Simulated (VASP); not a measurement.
# GePbO3 (Pm-3m) in VASP: further runs, part 2 of 2

VASP 6.6.1. The steps go on from the part before.

**4. Single point, LDA**

File INCAR:

```
SYSTEM = GePbO3
PREC = Accurate
ENCUT = 520
EDIFF = 1E-6
ISMEAR = -1
SIGMA = 0.3
LREAL = .False.
LASPH = .True.
NELM = 80
ALGO = Normal
ISIF = 2
LWAVE = .False.
LCHARG = .False.
GGA = CA
NBANDS = 31
```

File KPOINTS:

```
Automatic mesh
0
Gamma
  5 5 5
  0 0 0
```

File POSCAR:

```
GePbO3
1.0
    3.8884400000      0.0000000000      0.0000000000
    0.0000000000      3.8884400000      0.0000000000
    0.0000000000      0.0000000000      3.8884400000
Ge Pb O
1 1 3
Direct
    0.5000000000      0.5000000000      0.5000000000
    0.0000000000      0.0000000000      0.0000000000
    0.0000000000      0.5000000000      0.5000000000
    0.5000000000      0.5000000000      0.0000000000
    0.5000000000      0.0000000000      0.5000000000
```

Potentials or basis: VASP PAW LDA potentials, release 64 (Ge_d, Pb_d, O).

The run is started by

```console
> cat potpaw_LDA.64/Ge_d/POTCAR potpaw_LDA.64/Pb_d/POTCAR potpaw_LDA.64/O/POTCAR > POTCAR
> mpirun -np 1 vasp_std > vasp.out
```

OUTCAR:

```text
SYSTEM = GePbO3
   PREC = Accurate
   ENCUT = 520
   EDIFF = 1E-6
   ISMEAR = -1
   LREAL = .False.
   LASPH = .True.
   NELM = 80
   ISIF = 2
   GGA = CA

 ion  position               nearest neighbor table
   1  0.500  0.500  0.500-   3 1.94   4 1.94   5 1.94   4 1.94   5 1.94   3 1.94   2 3.37   2 3.37
                             2 3.37   2 3.37   2 3.37   2 3.37   2 3.37   2 3.37
   2  0.000  0.000  0.000-   3 2.75   4 2.75   5 2.75   3 2.75   5 2.75   3 2.75   4 2.75   3 2.75
                             4 2.75   5 2.75   5 2.75   4 2.75   1 3.37   1 3.37   1 3.37   1 3.37
   3  0.000  0.500  0.500-   1 1.94   1 1.94   2 2.75   2 2.75   2 2.75   2 2.75
   4  0.500  0.500  0.000-   1 1.94   1 1.94   2 2.75   2 2.75   2 2.75   2 2.75
   5  0.500  0.000  0.500-   1 1.94   1 1.94   2 2.75   2 2.75   2 2.75   2 2.75

  LATTYP: Found a simple cubic cell.
 ALAT       =     3.8884400000

  Lattice vectors:

 A1 = (   3.8884400000,   0.0000000000,   0.0000000000)
 A2 = (   0.0000000000,   3.8884400000,   0.0000000000)
 A3 = (   0.0000000000,   0.0000000000,   3.8884400000)

Analysis of symmetry for initial positions (statically):
=====================================================================
 Subroutine PRICEL returns:
 Original cell was already a primitive cell.

 Routine SETGRP: Setting up the symmetry group for a
 simple cubic supercell.

 Subroutine GETGRP returns: Found 48 space group operations
 (whereof 48 operations were pure point group operations)
 out of a pool of 48 trial point group operations.

The static configuration has the point symmetry O_h .

Analysis of symmetry for dynamics (positions and initial velocities):
=====================================================================
 Subroutine PRICEL returns:
 Original cell was already a primitive cell.

 Routine SETGRP: Setting up the symmetry group for a
 simple cubic supercell.

 Subroutine GETGRP returns: Found 48 space group operations
 (whereof 48 operations were pure point group operations)
 out of a pool of 48 trial point group operations.

The dynamic configuration has the point symmetry O_h .
[... 113 lines left out ...]
  Thomas-Fermi vector in A             =   2.618966
   LORBIT       =      0    0 simple, 1 ext, 2 COOP (PROOUT), +10 PAW based schemes
   GGA     = CA    functional components
   LHFCALC =     F    Hartree Fock is set to
   AEXX    =    0.0000 exact exchange contribution
   IVDW    =     0    specifies the selected vdW correction
   LEPSILON=     F    determine dielectric tensor
   LRPA    =     F    only Hartree local field effects (RPA)
 non-spin polarized calculation
  energy-cutoff  :      520.00
  volume of cell :       58.79
 maximum number of plane-waves:      1595
 NGX is ok and might be reduce to    30
   NGX = 15   NGY = 15   NGZ = 15

 number of electron      46.0000028 magnetization

 Free energy of the ion-electron system (eV)
  ---------------------------------------------------
  ext. energy  EPLUGINS =         0.00000000
  ---------------------------------------------------
  free energy    TOTEN  =       -33.68485678 eV

  energy without entropy =      -33.58327361  energy(sigma->0) =      -33.63406520

 E-fermi :   6.9348     XC(G=0): -12.3762

 val. band max:        5.8249215459   @ k =   0.4000   0.2000   0.0000
 cond. band min:       7.2146433687   @ k =   0.2000   0.0000   0.0000
 fundamental gap:      1.3897218229
 Fermi energy:         6.9347756370

 k-point     1 :       0.0000    0.0000    0.0000
  band No.  band energies     occupation
      1     -18.3672      2.00000
      2     -18.3672      2.00000
      3     -18.1420      2.00000
      4     -18.1420      2.00000
      5     -18.1420      2.00000
      6     -13.0493      2.00000
[... 329 lines left out ...]
     30      15.3470      0.00000
     31      22.0368      0.00000

------------------------ aborting loop because EDIFF is reached ----------------------------------------

  FORCE on cell =-STRESS in cart. coord.  units (eV):
  Direction    XX          YY          ZZ          XY          YZ          ZX
  --------------------------------------------------------------------------------------
  -------------------------------------------------------------------------------------
  Total       -3.5080893     -3.5080893     -3.5080893      0.0000000      0.0000000     -0.0000000
  in kB      -95.5993674    -95.5993674    -95.5993674      0.0000000      0.0000000     -0.0000000
  external PRESSURE =     -95.5993674 kB  Pullay stress =       0.0000000 kB

 VOLUME and BASIS-vectors are now :
 -----------------------------------------------------------------------------
  energy-cutoff  :      520.00
  volume of cell :       58.79
      direct lattice vectors                 reciprocal lattice vectors
     3.888440000  0.000000000  0.000000000     0.257172542  0.000000000  0.000000000
     0.000000000  3.888440000  0.000000000     0.000000000  0.257172542  0.000000000
     0.000000000  0.000000000  3.888440000     0.000000000  0.000000000  0.257172542

 POSITION                                       TOTAL-FORCE (eV/Angst)
 -----------------------------------------------------------------------------------
      1.94422      1.94422      1.94422         0.000000      0.000000      0.000000
      0.00000      0.00000      0.00000         0.000000      0.000000      0.000000
      0.00000      1.94422      1.94422         0.000000      0.000000      0.000000
      1.94422      1.94422      0.00000         0.000000      0.000000      0.000000
      1.94422      0.00000      1.94422         0.000000      0.000000      0.000000
 -----------------------------------------------------------------------------------
    total drift:                                0.000000      0.000000     -0.000000

  FREE ENERGIE OF THE ION-ELECTRON SYSTEM (eV)
  ---------------------------------------------------
  free  energy   TOTEN  =       -33.6848567809 eV

  energy  without entropy=      -33.5832736118  energy(sigma->0) =      -33.63406520
```

stdout:

```text
POSCAR found type information on POSCAR GePbO
 POSCAR found :  3 types and       5 ions
 scaLAPACK will be used
 LDA part: xc-table for (Slater(with rela. corr.)+CA(PZ))
 , standard interpolation
 POSCAR, INCAR and KPOINTS ok, starting setup
 FFT: planning ... GRIDC
 FFT: planning ... GRID_SOFT
 FFT: planning ... GRID
 WAVECAR not read
 entering main loop
```

It took 11 s on 1 thread of Intel Xeon Platinum 8488C (Sapphire Rapids), shared host; peak memory 0.15 GiB.

What came out:

* Free energy: -33.6849 eV
* Pressure: -9.6 GPa
* Band gap on the k mesh: none (metal or under the smearing width)

**5. The runs side by side**

| level | potentials or basis | gap on the mesh (eV) | pressure (GPa) |
| --- | --- | --- | --- |
| BLYP | VASP PAW PBE potentials, release 64 (Ge_d, Pb_d, O) | none | 8.6 |
| PBEsol | VASP PAW PBE potentials, release 64 (Ge_d, Pb_d, O) | none | -5.1 |
| LDA | VASP PAW LDA potentials, release 64 (Ge_d, Pb_d, O) | none | -9.6 |

Alike in all rows: task single point; no spin polarisation; cell as given; k mesh 5 × 5 × 5; cutoff (eV) 520; smearing fermi-dirac 0.3 eV.

Caveats: the PAW data sets were made with another functional, which shifts forces and pressure a little (some runs).

Absolute energies hang on the potentials; compare differences alone.
